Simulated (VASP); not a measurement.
# C on the N site in a supercell of GaN, part 16 of 17

Wanted: what C on the N site costs in GaN and how the lattice relaxes round it. The start is a cell from a database of measured crystal structures.

VASP 6.6.1, plane waves and PAW; the level of theory is named at each step.

So far. Step 25 (Perfect supercell, share of exact exchange, functional …): Energy at zero smearing: -567.05601 eV. Step 26 (Defect, share of exact exchange, functional HSE06 …): Energy at zero smearing: -560.82936 eV.

The database entry behind the starting cell differs from later determinations by our own check (about 0.3 % short, ideal inner coordinate), so it need not match the best structure at ambient conditions.

### Step 27. Perfect supercell, share of exact exchange, functional HSE06, share of exact exchange 0.4

This step: HSE06; plane waves and PAW (Ga, N) (VASP 6.6.1).

System of this step: GaN. The cell holds 72 atoms: 36 Ga and 36 N. Its edges and angles: a = 9.742 Å, b = 9.742 Å, c = 10.566 Å, α = 90.0°, β = 90.0°, γ = 120.0°. It derives from GaN.

The input, INCAR:

```
SYSTEM = GaN
PREC = Normal
ENCUT = 400
EDIFF = 1E-04
NELM = 100
ISMEAR = 0
SIGMA = 0.05
LREAL = Auto
ALGO = All
LHFCALC = .TRUE.
AEXX = 0.4
GGA = PE
HFSCREEN = 0.2
LASPH = .TRUE.
NBANDS = 194
PRECFOCK = Fast
LORBIT = 11
LWAVE = .FALSE.
LCHARG = .FALSE.
ISYM = 0
```

The input, POSCAR:

```
GaN
1.0
    9.7424511399      0.0000000000      0.0000000000
   -4.8712255698      8.4372101820      0.0000000000
    0.0000000000      0.0000000000     10.5659880522
Ga N
36 36
Direct
    0.2222222222      0.1111111111      0.2495338676
    0.2222222222      0.1111111111      0.7495338676
    0.2222222222      0.4444444444      0.2495338676
    0.2222222222      0.4444444444      0.7495338676
    0.2222222222      0.7777777778      0.2495338676
    0.2222222222      0.7777777778      0.7495338676
    0.5555555556      0.1111111111      0.2495338676
    0.5555555556      0.1111111111      0.7495338676
    0.5555555556      0.4444444444      0.2495338676
    0.5555555556      0.4444444444      0.7495338676
    0.5555555556      0.7777777778      0.2495338676
    0.5555555556      0.7777777778      0.7495338676
    0.8888888889      0.1111111111      0.2495338676
    0.8888888889      0.1111111111      0.7495338676
    0.8888888889      0.4444444444      0.2495338676
    0.8888888889      0.4444444444      0.7495338676
    0.8888888889      0.7777777778      0.2495338676
    0.8888888889      0.7777777778      0.7495338676
    0.1111111111      0.2222222222      0.4995338676
    0.1111111111      0.2222222222      0.9995338676
    0.1111111111      0.5555555556      0.4995338676
    0.1111111111      0.5555555556      0.9995338676
    0.1111111111      0.8888888889      0.4995338676
    0.1111111111      0.8888888889      0.9995338676
    0.4444444444      0.2222222222      0.4995338676
    0.4444444444      0.2222222222      0.9995338676
    0.4444444444      0.5555555556      0.4995338676
    0.4444444444      0.5555555556      0.9995338676
    0.4444444444      0.8888888889      0.4995338676
    0.4444444444      0.8888888889      0.9995338676
    0.7777777778      0.2222222222      0.4995338676
    0.7777777778      0.2222222222      0.9995338676
    0.7777777778      0.5555555556      0.4995338676
    0.7777777778      0.5555555556      0.9995338676
    0.7777777778      0.8888888889      0.4995338676
    0.7777777778      0.8888888889      0.9995338676
    0.2222222222      0.1111111111      0.4379661324
    0.2222222222      0.1111111111      0.9379661324
    0.2222222222      0.4444444444      0.4379661324
    0.2222222222      0.4444444444      0.9379661324
    0.2222222222      0.7777777778      0.4379661324
    0.2222222222      0.7777777778      0.9379661324
    0.5555555556      0.1111111111      0.4379661324
    0.5555555556      0.1111111111      0.9379661324
    0.5555555556      0.4444444444      0.4379661324
    0.5555555556      0.4444444444      0.9379661324
    0.5555555556      0.7777777778      0.4379661324
    0.5555555556      0.7777777778      0.9379661324
    0.8888888889      0.1111111111      0.4379661324
    0.8888888889      0.1111111111      0.9379661324
    0.8888888889      0.4444444444      0.4379661324
    0.8888888889      0.4444444444      0.9379661324
    0.8888888889      0.7777777778      0.4379661324
    0.8888888889      0.7777777778      0.9379661324
    0.1111111111      0.2222222222      0.1879661324
    0.1111111111      0.2222222222      0.6879661324
    0.1111111111      0.5555555556      0.1879661324
    0.1111111111      0.5555555556      0.6879661324
    0.1111111111      0.8888888889      0.1879661324
    0.1111111111      0.8888888889      0.6879661324
    0.4444444444      0.2222222222      0.1879661324
    0.4444444444      0.2222222222      0.6879661324
    0.4444444444      0.5555555556      0.1879661324
    0.4444444444      0.5555555556      0.6879661324
    0.4444444444      0.8888888889      0.1879661324
    0.4444444444      0.8888888889      0.6879661324
    0.7777777778      0.2222222222      0.1879661324
    0.7777777778      0.2222222222      0.6879661324
    0.7777777778      0.5555555556      0.1879661324
    0.7777777778      0.5555555556      0.6879661324
    0.7777777778      0.8888888889      0.1879661324
    0.7777777778      0.8888888889      0.6879661324
```

The input, KPOINTS:

```
Automatic mesh
0
Gamma
1 1 1
0 0 0
```

PAW data sets: Ga and N (PBE family, release 64).

Launch:

```bash
$ export OMP_NUM_THREADS=5
$ mpirun -np 1 vasp_gam
```

Log:

```text
[... set-up lines as in an earlier step ...]
 entering main loop
       N       E                     dE             d eps       ncg     rms           ort
SDA:   1    -0.580300053460E+03   -0.58030E+03    0.00000E+00   194   0.151E+02   0.000E+00
 gam= 0.000 g(H,U,f)=  0.139E+02 0.120E+01 0.231E-13 ort(H,U,f) = 0.000E+00 0.000E+00 0.000E+00
 gam= 0.000 trial= 0.400  step=  0.7805 mean=  0.4000
CGA:   2    -0.586203610509E+03   -0.59036E+01   -0.58783E+01   194   0.187E+01   0.143E+00
 gam= 0.124 g(H,U,f)=  0.120E+01 0.671E+00 0.186E-13 ort(H,U,f) =-0.613E+00 0.756E+00 0.336E-13
 gam= 0.124 trial= 0.438  step=  0.6217 mean=  0.4380
CGA:   3    -0.586798012462E+03   -0.59440E+00   -0.58804E+00   194   0.386E+00   0.549E-01
 gam= 0.206 g(H,U,f)=  0.301E+00 0.850E-01 0.571E-14 ort(H,U,f) =-0.182E+00 0.237E+00 0.154E-13
 gam= 0.206 trial= 0.456  step=  0.8517 mean=  0.4564
CGA:   4    -0.586969034781E+03   -0.17102E+00   -0.16913E+00   194   0.732E-01   0.880E-02
 gam= 0.190 g(H,U,f)=  0.576E-01 0.156E-01 0.208E-13 ort(H,U,f) =-0.429E-01 0.517E-01 0.821E-13
 gam= 0.190 trial= 0.496  step=  0.7241 mean=  0.4959
CGA:   5    -0.586996224374E+03   -0.27190E-01   -0.27101E-01   194   0.152E-01   0.650E-03
 gam= 0.208 g(H,U,f)=  0.123E-01 0.295E-02 0.291E-21 ort(H,U,f) =-0.970E-02 0.104E-01 0.274E-20
 gam= 0.208 trial= 0.519  step=  0.7368 mean=  0.5188
CGA:   6    -0.587001887986E+03   -0.56636E-02   -0.56557E-02   194   0.281E-02   0.593E-04
 gam= 0.185 g(H,U,f)=  0.231E-02 0.507E-03 0.711E-16 ort(H,U,f) =-0.187E-02 0.193E-02 0.621E-15
 gam= 0.185 trial= 0.541  step=  0.7450 mean=  0.5406
CGA:   7    -0.587002938585E+03   -0.10506E-02   -0.10515E-02   194   0.497E-03  -0.931E-05
 gam= 0.177 g(H,U,f)=  0.399E-03 0.990E-04 0.170E-19 ort(H,U,f) =-0.362E-03 0.353E-03 0.738E-18
 gam= 0.177 trial= 0.561  step=  0.7795 mean=  0.5610
CGA:   8    -0.587003132767E+03   -0.19418E-03   -0.19324E-03   194   0.951E-04   0.853E-05
 gam= 0.191 g(H,U,f)=  0.768E-04 0.182E-04 0.322E-19 ort(H,U,f) =-0.558E-04 0.643E-04-0.137E-18
 gam= 0.191 trial= 0.583  step=  0.6759 mean=  0.5829
CGA:   9    -0.587003165767E+03   -0.33000E-04   -0.32671E-04   194   0.201E-04   0.707E-05
 gam= 0.211 g(H,U,f)=  0.154E-04 0.472E-05 0.298E-19 ort(H,U,f) =-0.669E-05 0.138E-04 0.569E-20
 gam= 0.211 trial= 0.592  step=  0.6319 mean=  0.5922
 final diagonalization occupied
   1 F= -.58700317E+03 E0= -.58700317E+03  d E =-.277027E-16
```

Elapsed: 4.6 min, on 1 × NVIDIA H100 80GB HBM3, 81559 MiB with 1 MPI rank of AMD EPYC 7R13 (Zen 3), card shared with another run, shared host; peak memory 1.5 GiB.

From OUTCAR (step 27):

```text
 POSITION                                       TOTAL-FORCE (eV/Angst)
 -----------------------------------------------------------------------------------
      1.62374      0.93747      2.63657         0.000136     -0.000065     -0.044224
      1.62374      0.93747      7.91957         0.000197     -0.000084     -0.044279
      0.00000      3.74987      2.63657         0.000104      0.000032     -0.044244
      0.00000      3.74987      7.91957         0.000103      0.000043     -0.044304
     -1.62374      6.56227      2.63657         0.000111     -0.000092     -0.044187
     -1.62374      6.56227      7.91957         0.000098     -0.000084     -0.044264
      4.87123      0.93747      2.63657         0.000085     -0.000023     -0.044231
      4.87123      0.93747      7.91957         0.000137     -0.000011     -0.044345
      3.24748      3.74987      2.63657         0.000082     -0.000075     -0.044301
      3.24748      3.74987      7.91957         0.000107     -0.000093     -0.044273
      1.62374      6.56227      2.63657         0.000038     -0.000122     -0.044148
      1.62374      6.56227      7.91957         0.000046     -0.000083     -0.044260
      8.11871      0.93747      2.63657         0.000062     -0.000031     -0.044158
      8.11871      0.93747      7.91957        -0.000007     -0.000034     -0.044279
[...]
-----------------------------------------------------------------------------------
    total drift:                                0.000330     -0.000123      1.181276

  FREE ENERGIE OF THE ION-ELECTRON SYSTEM (eV)
  ---------------------------------------------------
  free  energy   TOTEN  =      -587.0031657671 eV

  energy  without entropy=     -587.0031657671  energy(sigma->0) =     -587.00316577

[... 2 parts as in an earlier step ...]

[... 1 further part left out ...]
[key lines of the parts left out:]
E-fermi :   1.5613
```

Energy at zero smearing: -587.00317 eV.

### Step 28. Comparing the runs

Times are for 1 × NVIDIA H100 80GB HBM3, 81559 MiB with 1 MPI rank of AMD EPYC 7R13 (Zen 3), card shared with another run, shared host. The runs compared:

| no. | functional | share of exact exchange | electronic cycles | VBM (eV) | CBM (eV) | gap on the k-mesh (eV) | time | memory (GiB) |
| --- | --- | --- | --- | --- | --- | --- | --- | --- |
| 1 | PBE | 0 | 13 | 2.625 | 4.200 | 1.576 | 10 s | 1.8 |
| 2 | HSE06 | 0.1 | 7 | 2.279 | 4.376 | 2.097 | 4 min | 1.5 |
| 3 | HSE06 | 0.15 | 7 | 2.117 | 4.467 | 2.350 | 5 min | 1.5 |
| 4 | HSE06 | 0.2 | 8 | 1.952 | 4.561 | 2.608 | 6.6 min | 1.5 |
| 5 | HSE06 | 0.25 | 8 | 1.785 | 4.656 | 2.870 | 5.7 min | 1.5 |
| 6 | HSE06 | 0.3 | 8 | 1.616 | 4.753 | 3.138 | 4.5 min | 1.5 |
| 7 | HSE06 | 0.35 | 9 | 1.443 | 4.852 | 3.409 | 4.9 min | 1.5 |
| 8 | HSE06 | 0.4 | 9 | 1.268 | 4.953 | 3.685 | 4.6 min | 1.5 |

(Continued in part 17 of 17.)

[Lines on the potential files, build, host, timing and source positions are cut from VASP's logs without a mark.]

[Logs are printed without paths, hosts, clocks, repeated set-up lines and the standing remarks that a program may print on its own settings, such as how far it seeks lower states.]

[Hosts, paths, dates, database ids (printed as entryN), source tags and the programs' standing remarks are cut or masked in the printed files.]

[In band tables of VASP the shares of atoms and orbitals are scaled to a sum of 1 inside the atoms' spheres.]

[Runs that stopped without an error message from VASP are left out.]
